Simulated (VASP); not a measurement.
# CdTe, density of states: which settings are enough?

CdTe, F-43m (no. 216), 2 atoms in the cell. LDA; PAW potentials Te, Cd (LDA set). VASP 6.6.1.

Wanted: density of states by 0.5 eV bins within 8 %; centre of the states within 12 eV below the valence top within 0.03 eV.

What the run is for: density of states; Accuracy asked: standard; k mesh of the density: 6 × 6 × 6.

POSCAR:
```
CdTe
1.0
    0.0000000000      3.2050000000      3.2050000000
    3.2050000000      0.0000000000      3.2050000000
    3.2050000000      3.2050000000      0.0000000000
Te Cd
1 1
Direct
    0.7500000000      0.7500000000      0.7500000000
    0.0000000000      0.0000000000      0.0000000000
```

The series start from Plane-wave cutoff (eV): 320; k-point mesh: 10 × 10 × 10; Energy points (NEDOS): 2001; Occupations for the DOS: ISMEAR=-5; Electronic threshold (eV): 1e-6; Precision mode (PREC): Accurate. Each series keeps the choices made before it, and each single choice may use up half of a tolerance.

## Plane-wave cutoff (eV)

| Plane-wave cutoff (eV) | Density of states by 0.5 eV bins, largest deviation against the largest value | Centre of the states within 12 eV below the valence top (eV) | Time (s) |
|---|---|---|---|
| 220 | 23 % | -6.658 | 27 |
| 280 | 1.7 % | -6.582 | 46 |
| 320 | 2 % | -6.553 | 40 |
| 360 | 0.98 % | -6.560 | 40 |
| 440 | 0.11 % | -6.565 | 47 |
| 550 (reference) | 0 % | -6.563 | 62 |

## k-point mesh

| k-point mesh | Density of states by 0.5 eV bins, largest deviation against the largest value | Centre of the states within 12 eV below the valence top (eV) | Time (s) |
|---|---|---|---|
| 4 × 4 × 4 | 23 % | -6.500 | 21 |
| 5 × 5 × 5 | 9.4 % | -6.549 | 27 |
| 7 × 7 × 7 | 7 % | -6.580 | 24 |
| 8 × 8 × 8 | 8.5 % | -6.560 | 27 |
| 10 × 10 × 10 | 2.6 % | -6.553 | 40 |
| 12 × 12 × 12 | 2.2 % | -6.586 | 49 |
| 15 × 15 × 15 | 1.1 % | -6.594 | 73 |
| 17 × 17 × 17 (reference) | 0 % | -6.616 | 86 |

## Energy points (NEDOS)

| Energy points (NEDOS) | Density of states by 0.5 eV bins, largest deviation against the largest value | Centre of the states within 12 eV below the valence top (eV) | Time (s) |
|---|---|---|---|
| 301 | 31 % | -7.249 | 86 |
| 501 | 2.4 % | -6.939 | 83 |
| 1001 | 0.43 % | -6.751 | 90 |
| 2001 | 0.16 % | -6.616 | 86 |
| 4001 (reference) | 0 % | -6.541 | 88 |

## Occupations for the DOS

| Occupations for the DOS | Density of states by 0.5 eV bins, largest deviation against the largest value | Centre of the states within 12 eV below the valence top (eV) | Time (s) |
|---|---|---|---|
| ISMEAR=-5 | 0 % | -6.541 | 88 |
| ISMEAR=-4 | 0 % | -6.541 | 89 |
| ISMEAR=0 SIGMA=0.05 | 3.5 % | -6.517 | 85 |
| ISMEAR=0 SIGMA=0.1 | 8.8 % | -6.518 | 92 |
| ISMEAR=-15 SIGMA=0.025 | 0 % | -6.541 | 89 |

## Electronic threshold (eV)

| Electronic threshold (eV) | Density of states by 0.5 eV bins, largest deviation against the largest value | Centre of the states within 12 eV below the valence top (eV) | Time (s) |
|---|---|---|---|
| 0.001 | 0.18 % | -6.550 | 75 |
| 0.0001 | 0.13 % | -6.542 | 81 |
| 1e-5 | 0.34 % | -6.539 | 73 |
| 1e-6 (reference) | 0 % | -6.541 | 88 |

## Precision mode (PREC)

| Precision mode (PREC) | Density of states by 0.5 eV bins, largest deviation against the largest value | Centre of the states within 12 eV below the valence top (eV) | Time (s) |
|---|---|---|---|
| Normal | 0.0063 % | -6.548 | 33 |
| Accurate (reference) | 0 % | -6.550 | 75 |

## Question

The rows run from the loosest to the tightest. For each series: choose the loosest value from which every tighter one stays within half of the tolerance; for a choice without an order, such as the algorithm, keep the first row unless others stay within half of the tolerance and are at least 30 % faster, and then take the fastest.

## Answer

- Plane-wave cutoff (eV): 320
- k-point mesh: 17 × 17 × 17, the tightest run, since the next looser one already misses (convergence isn't shown beyond it)
- Energy points (NEDOS): 4001, the tightest run, since the next looser one already misses (convergence isn't shown beyond it)
- Occupations for the DOS: ISMEAR=-5
- Electronic threshold (eV): 0.001
- Precision mode (PREC): Normal

## All choices together

| Input | Density of states by 0.5 eV bins, largest deviation against the largest value | Centre of the states within 12 eV below the valence top (eV) | Time (s) |
|---|---|---|---|
| defaults for smearing, thresholds and mesh (naive) | 46 % | -6.532 | 21 |
| chosen settings | 1.8 % | -6.548 | 33 |
| reference settings throughout | 0 % | -6.555 | 171 |

The chosen settings stay within the tolerance of the reference run, but the reference itself isn't shown to be converged in: k-point mesh, Energy points (NEDOS).

## The input

INCAR.step1:
```
SYSTEM = CdTe
ALGO = Normal ; EDIFF = 0.001
EFERMI = MIDGAP ; ENCUT = 320
GGA = CA ; GGA_COMPAT = .FALSE.
ISMEAR = 0 ; LASPH = .TRUE.
LCHARG = .TRUE. ; LREAL = .FALSE.
LWAVE = .FALSE. ; NBANDS = 25
NELM = 120 ; PREC = Normal
SIGMA = 0.03
```

INCAR.step2, as INCAR.step1 but for:
```
- ISMEAR = 0
- LCHARG = .TRUE.
- SIGMA = 0.03
+ EMAX = 10.7955
+ EMIN = -11.2045
+ ICHARG = 11
+ ISMEAR = -5
+ LCHARG = .FALSE.
+ LORBIT = 11
+ NEDOS = 4001
```

KPOINTS.step1:
```
k-points
0
Gamma
  6 6 6
```

KPOINTS.step2:
```
Automatic mesh
0
Gamma
  17 17 17
  0 0 0
```

Commands (each step's output is kept before the next begins):
```
cat potpaw_LDA.64/Te/POTCAR potpaw_LDA.64/Cd/POTCAR > POTCAR
cp INCAR.step1 INCAR
cp KPOINTS.step1 KPOINTS
mpirun -np 1 vasp_std > vasp.out
cp INCAR.step2 INCAR
cp KPOINTS.step2 KPOINTS
mpirun -np 1 vasp_std > vasp.out
```

The chosen input took VASP 6.6.1 33 s on 1 core (Intel Xeon Platinum 8259CL @ 2.50GHz (Skylake/Cascade Lake)), a shared host.

## An input that fails: tetrahedra on too few k points

VASP's message: IBZKPT: tetrahedron method fails for NKPT<4. NKPT = 1.

k mesh: 10 × 10 × 10 becomes 1 × 1 × 1.

Changed tags against the starting input:
```
(step 2)
- NELM = 120
+ NELM = 78
```
